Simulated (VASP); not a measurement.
# YIr2 (C2/m) in VASP: single point with PBEsol

Aim: the single point of YIr2 with PBEsol.

Everything below comes from runs of VASP 6.6.1. Logs are shortened: lines on timing, memory, paths and dates and some standing lists are left out, and cuts for length are marked.

## (1) The cell of the first run

The typed cell holds 6 atoms: a = 5.060 Å, b = 5.285 Å, c = 5.285 Å, α = 60.92°, β = 61.40°, γ = 61.40°.

## (2) Single point, PBEsol (uniaxial strain along a: -4.5 %)

Contents of INCAR:

```
ALGO = Fast
EDIFF = 1E-7
ENCUT = 520
GGA = PS
ISIF = 2
ISMEAR = 0
LASPH = T
LCHARG = T
LELF = T
LREAL = F
LVHAR = T
LWAVE = F
NBANDS = 38
NELM = 80
PREC = Accurate
SIGMA = 0.1
```

Contents of KPOINTS:

```
k-points
0
Gamma
  8 8 8
```

Contents of POSCAR:

```
YIr2
1.0
    0.0000000000      3.5779823702      3.5779823702
    3.7887274050     -0.1053725174      3.6833548876
    3.7887274050      3.6833548876     -0.1053725174
Y Ir
2 4
Direct
    0.5017945841      0.4982632042      0.4982632042
    0.7482054159      0.7517367958      0.7517367958
    0.1250000000      0.1250000000      0.1250000000
    0.6250000000      0.1250000000      0.1250000000
    0.1250000000      0.1250000000      0.6250000000
    0.1250000000      0.6250000000      0.1250000000
```

Potentials or basis: VASP PAW PBE potentials, release 64 (Y_sv, Ir).

On the command line:

```console
cat potpaw_PBE.64/Y_sv/POTCAR potpaw_PBE.64/Ir/POTCAR > POTCAR
mpirun -np 1 vasp_std > vasp.out
```

OUTCAR:

```text
EDIFF = 1E-7
   ENCUT = 520
   GGA = PS
   ISIF = 2
   ISMEAR = 0
   LASPH = T
   LREAL = F
   NELM = 80
   PREC = Accurate

 ion  position               nearest neighbor table
   1  0.502  0.498  0.498-   5 3.01   6 3.01   5 3.01   6 3.01   3 3.10   4 3.10   4 3.11   4 3.11
                             3 3.11   3 3.11   6 3.15   5 3.15   2 3.18   2 3.18   2 3.27   2 3.27
   2  0.748  0.752  0.752-   5 3.01   6 3.01   5 3.01   6 3.01   3 3.10   4 3.10   4 3.11   4 3.11
                             3 3.11   3 3.11   5 3.15   6 3.15   1 3.18   1 3.18   1 3.27   1 3.27
   3  0.125  0.125  0.125-   4 2.53   4 2.53   6 2.64   6 2.64   5 2.64   5 2.64   1 3.10   2 3.10
                             1 3.11   2 3.11   1 3.11   2 3.11
   4  0.625  0.125  0.125-   3 2.53   3 2.53   5 2.64   5 2.64   6 2.64   6 2.64   1 3.10   2 3.10
                             1 3.11   2 3.11   2 3.11   1 3.11
   5  0.125  0.125  0.625-   4 2.64   4 2.64   3 2.64   3 2.64   6 2.68   6 2.68   1 3.01   2 3.01
                             2 3.01   1 3.01   1 3.15   2 3.15
   6  0.125  0.625  0.125-   3 2.64   3 2.64   4 2.64   4 2.64   5 2.68   5 2.68   1 3.01   2 3.01
                             2 3.01   1 3.01   2 3.15   1 3.15

  LATTYP: Found a body centered orthorhombic cell.
 ALAT       =     5.0600311939
 B/A-ratio  =     1.0589005235
 C/A-ratio  =     1.4975114816

  Lattice vectors:

 A1 = (  -3.7887274050,   0.1053725174,  -3.6833548876)
 A2 = (  -3.7887274050,  -0.1053725174,   3.6833548876)
 A3 = (   3.7887274050,   3.6833548876,  -0.1053725174)

Analysis of symmetry for initial positions (statically):
=====================================================================
 Subroutine PRICEL returns:
 Original cell was already a primitive cell.

 Routine SETGRP: Setting up the symmetry group for a
 body centered orthorhombic supercell.

 Subroutine GETGRP returns: Found  4 space group operations
 (whereof  2 operations were pure point group operations)
 out of a pool of  8 trial point group operations.

The static configuration has the point symmetry C_1h.
 The point group associated with its full space group is C_2h.

Analysis of symmetry for dynamics (positions and initial velocities):
=====================================================================
 Subroutine PRICEL returns:
 Original cell was already a primitive cell.

 Routine SETGRP: Setting up the symmetry group for a
 body centered orthorhombic supercell.

 Subroutine GETGRP returns: Found  4 space group operations
 (whereof  2 operations were pure point group operations)
 out of a pool of  8 trial point group operations.

The dynamic configuration has the point symmetry C_1h.
 The point group associated with its full space group is C_2h.

 Subroutine INISYM returns: Found  4 space group operations
 (whereof  2 operations are pure point group operations),
 and found     1 'primitive' translations

----------------------------------------------------------------------------------------

                                     Primitive cell

  volume of cell :     102.7200

  direct lattice vectors                    reciprocal lattice vectors
     0.000000000  3.577982370  3.577982370    -0.131970434  0.139743562  0.139743562
     3.788727405 -0.105372517  3.683354888     0.131970434 -0.131970434  0.131970434
     3.788727405  3.683354888 -0.105372517     0.131970434  0.131970434 -0.131970434

  length of vectors
     5.060031194  5.285135944  5.285135944     0.237639899  0.228579497  0.228579497

  position of ions in fractional coordinates (direct lattice)
     0.501794584  0.498263204  0.498263204
     0.748205416  0.751736796  0.751736796
     0.125000000  0.125000000  0.125000000
     0.625000000  0.125000000  0.125000000
     0.125000000  0.125000000  0.625000000
     0.125000000  0.625000000  0.125000000

  ion indices of the primitive-cell ions
   primitive index   ion index
                 1           1
                 2           2
                 3           3
                 4           4
                 5           5
                 6           6

----------------------------------------------------------------------------------------

 KPOINTS: k-points

Automatic generation of k-mesh.
 Grid dimensions read from file:
 generate k-points for:    8    8    8

 Generating k-lattice:

  Cartesian coordinates                     Fractional coordinates (reciprocal lattice)
    -0.016496304  0.017467945  0.017467945     0.125000000  0.000000000  0.000000000
     0.016496304 -0.016496304  0.016496304     0.000000000  0.125000000 -0.000000000
     0.016496304  0.016496304 -0.016496304     0.000000000 -0.000000000  0.125000000

  Length of vectors
     0.029704987  0.028572437  0.028572437

  Shift w.r.t. Gamma in fractional coordinates (k-lattice)
     0.000000000  0.000000000  0.000000000

 Subroutine IBZKPT returns following result:
 ===========================================

 Found    150 irreducible k-points:

 Following reciprocal coordinates:
            Coordinates               Weight
  0.000000  0.000000  0.000000      1.000000
  0.125000  0.000000 -0.000000      2.000000
  0.125000  0.125000  0.125000      2.000000
  0.250000  0.000000 -0.000000      2.000000
  0.250000  0.250000  0.250000      2.000000
  0.375000 -0.000000 -0.000000      2.000000
[... 16 lines left out ...]
 -0.125000 -0.250000 -0.125000      4.000000
  0.000000  0.250000 -0.000000      4.000000
 [... further k-points ...]
   k-points           NKPTS =    150   k-points in BZ     NKDIM =    150   number of bands    NBANDS=     38
   number of dos      NEDOS =    301   number of ions     NIONS =      6
   total plane-waves  NPLWV =  64000
   dimension x,y,z NGX =    40 NGY =   40 NGZ =   40
   dimension x,y,z NGXF=    80 NGYF=   80 NGZF=   80
   ions per type =               2   4
   NGX,Y,Z   is equivalent  to a cutoff of  13.14, 12.58, 12.58 a.u.
   NGXF,Y,Z  is equivalent  to a cutoff of  26.28, 25.16, 25.16 a.u.
 SYSTEM =  unknown system
   PREC   = accura    normal or accurate (medium, high low for compatibility)
   ISTART =      0    job   : 0-new  1-cont  2-samecut
   ICHARG =      2    charge: 1-file 2-atom 10-const
   ISPIN  =      1    spin polarized calculation?
   LNONCOLLINEAR =      F non collinear calculations
   LSORBIT =      F    spin-orbit coupling
   LASPH  =      T    aspherical Exc in radial PAW
   ENCUT  =  520.0 eV  38.22 Ry    6.18 a.u.   9.41  9.83  9.83*2*pi/ulx,y,z
   NELM   =     80;   NELMIN=  2; NELMDL= -5     # of ELM steps
   EDIFF  = 0.1E-06   stopping-criterion for ELM
   LREAL  =      F    real-space projection
   EDIFFG = 0.1E-05   stopping-criterion for IOM
   NSW    =      0    number of steps for IOM
   IBRION =     -1    ionic relax: 0-MD 1-quasi-New 2-CG
   NFREE  =      0    steps in history (QN), initial steepest desc. (CG)
   ISIF   =      2    stress and relaxation
   ISYM   =      2    0-nonsym 1-usesym 2-fastsym
   POTIM  = 0.5000    time-step for ionic-motion
   TEBEG  =    0.0;   TEEND  =   0.0 temperature during run
   PSTRESS=    0.0 pullay stress
   NELECT =      58.0000    total number of electrons
   NUPDOWN=      -1.0000    fix difference up-down
   EMIN   =  10.00;   EMAX   =-10.00  energy-range for DOS
   EFERMI =   0.00;   METHOD = LEGACY
   ISMEAR =     0;   SIGMA  =   0.10  broadening in eV -4-tet -1-fermi 0-gaus
   EFERMI_NEDOS =   21; number of points for ismear=-14 and -15
   IALGO  =     68    algorithm
   IMIX   =      4    mixing-type and parameters
     AMIX     =   0.40;   BMIX     =  1.00
     AMIX_MAG =   1.60;   BMIX_MAG =  1.00
  volume/ion in A,a.u.               =      17.12       115.53
  Fermi-wavevector in a.u.,A,eV,Ry     =   1.353108  2.557004 24.910931  1.830902
  Thomas-Fermi vector in A             =   2.480391
   LORBIT       =      0    0 simple, 1 ext, 2 COOP (PROOUT), +10 PAW based schemes
   GGA     = PS    functional components
   LHFCALC =     F    Hartree Fock is set to
   AEXX    =    0.0000 exact exchange contribution
   IVDW    =     0    specifies the selected vdW correction
   LEPSILON=     F    determine dielectric tensor
   LRPA    =     F    only Hartree local field effects (RPA)
 non-spin polarized calculation
 RMM-DIIS sequential band-by-band and
 Gauss-broadening in eV      SIGMA  =   0.10
  energy-cutoff  :      520.00
  volume of cell :      102.72
 maximum number of plane-waves:      2786
 NGX is ok and might be reduce to    40
   NGX = 19   NGY = 19   NGZ = 19

 number of electron      58.0000003 magnetization

 Free energy of the ion-electron system (eV)
  ---------------------------------------------------
  ext. energy  EPLUGINS =         0.00000000
  ---------------------------------------------------
  free energy    TOTEN  =       -57.53862129 eV

  energy without entropy =      -57.52141704  energy(sigma->0) =      -57.53001917

 E-fermi :   7.5226     XC(G=0): -12.7204

 val. band max:        7.5206025427   @ k =  -0.2500   0.5000   0.2500
 cond. band min:       7.5241169045   @ k =   0.0000   0.2500   0.1250
 fundamental gap:      0.0035143618
 Fermi energy:         7.5225899011

 k-point     1 :       0.0000    0.0000    0.0000
  band No.  band energies     occupation
      1     -34.5346      2.00000
      2     -34.3679      2.00000
      3     -14.8527      2.00000
      4     -14.8300      2.00000
      5     -14.7690      2.00000
      6     -14.3960      2.00000
[... 30 lines left out ...]
     37      10.4441      0.00000
     38      10.5288      0.00000

 k-point     2 :       0.1250    0.0000   -0.0000
  band No.  band energies     occupation
      1     -34.5292      2.00000
      2     -34.3732      2.00000
      3     -14.8525      2.00000
      4     -14.8314      2.00000
      5     -14.7751      2.00000
      6     -14.3880      2.00000
[... 30 lines left out ...]
     37      10.4016      0.00000
     38      10.7753      0.00000
[... 859 lines left out ...]
     37      10.2374      0.00000
     38      11.4754      0.00000

 k-point    24 :       0.0000    0.2500   -0.0000
  band No.  band energies     occupation
      1     -34.5187      2.00000
      2     -34.3835      2.00000
      3     -14.8648      2.00000
      4     -14.8335      2.00000
      5     -14.7726      2.00000
      6     -14.4102      2.00000
[... 30 lines left out ...]
     37      10.6442      0.00000
     38      11.4110      0.00000

 [... further k-points ...]

------------------------ aborting loop because EDIFF is reached ----------------------------------------

  FORCE on cell =-STRESS in cart. coord.  units (eV):
  Direction    XX          YY          ZZ          XY          YZ          ZX
  --------------------------------------------------------------------------------------
  -------------------------------------------------------------------------------------
  Total        2.1941304      4.9266002      4.9266002      0.0003674      4.4536523      0.0003675
  in kB       34.2230016     76.8427666     76.8427666      0.0057307     69.4659498      0.0057324
  external PRESSURE =      62.6361783 kB  Pullay stress =       0.0000000 kB

 VOLUME and BASIS-vectors are now :
 -----------------------------------------------------------------------------
  energy-cutoff  :      520.00
  volume of cell :      102.72
      direct lattice vectors                 reciprocal lattice vectors
     0.000000000  3.577982370  3.577982370    -0.131970434  0.139743562  0.139743562
     3.788727405 -0.105372517  3.683354888     0.131970434 -0.131970434  0.131970434
     3.788727405  3.683354888 -0.105372517     0.131970434  0.131970434 -0.131970434

 POSITION                                       TOTAL-FORCE (eV/Angst)
 -----------------------------------------------------------------------------------
      3.77557      3.57819      3.57819        -0.043037     -0.002553     -0.002553
      5.69625      5.36677      5.36677         0.043037      0.002553      0.002553
      0.94718      0.89450      0.89450         0.000000      0.000000      0.000000
      0.94718      2.68349      2.68349         0.000000      0.000000     -0.000000
      2.84155      2.73617      0.84181        -0.000000      0.000000      0.000000
      2.84155      0.84181      2.73617         0.000000     -0.000000      0.000000
 -----------------------------------------------------------------------------------
    total drift:                                0.000000      0.000000      0.000000

  FREE ENERGIE OF THE ION-ELECTRON SYSTEM (eV)
  ---------------------------------------------------
  free  energy   TOTEN  =       -57.5386212912 eV

  energy  without entropy=      -57.5214170422  energy(sigma->0) =      -57.53001917
```

Wall time 27 min (1 thread of Intel Xeon 8259CL, shared host); peak memory 0.64 GiB.

What came out:

| Item | Value |
| --- | --- |
| Free energy | -57.5386 eV |
| Pressure | 6.3 GPa |
| Largest force | 0.043 eV/Å |
| Band gap on the k mesh | zero (bands 29 and 30 overlap by 0.75 eV) |

Forces in eV/Å, atoms in the order of the input:
```
Y   -0.043 -0.003 -0.003
Y    0.043  0.003  0.003
Ir   0.000  0.000  0.000
Ir   0.000  0.000  0.000
Ir   0.000  0.000  0.000
Ir   0.000  0.000  0.000
```

Levels at points of the mesh, in eV from the Fermi level:
```
           k point  band 27  band 28  band 29  band 30  band 31  band 32
(0.00, 0.00, 0.00)    -0.53    -0.30    -0.27    -0.12     0.32     1.18
(0.50, 0.00, 0.00)    -0.90    -0.43    -0.40     1.00     1.07     1.14
(0.50, 0.50, 0.50)    -0.90    -0.43    -0.40     1.00     1.07     1.14
(0.00, 0.50, 0.00)    -0.48    -0.36    -0.02     0.97     1.12     1.16
(0.50, 0.50, 0.00)    -0.78    -0.78    -0.63    -0.63     0.63     0.63
(0.00, 0.50, 0.50)    -0.81    -0.76    -0.30    -0.18     0.35     0.82
```

Caveat: the cell differs from its parent crystal (uniaxial strain along a: -4.5 %); the cell stands under pressure; the PAW data sets were made with another functional, which shifts forces and pressure a little; spin-orbit coupling is left out, which moves the levels of the heavy elements.
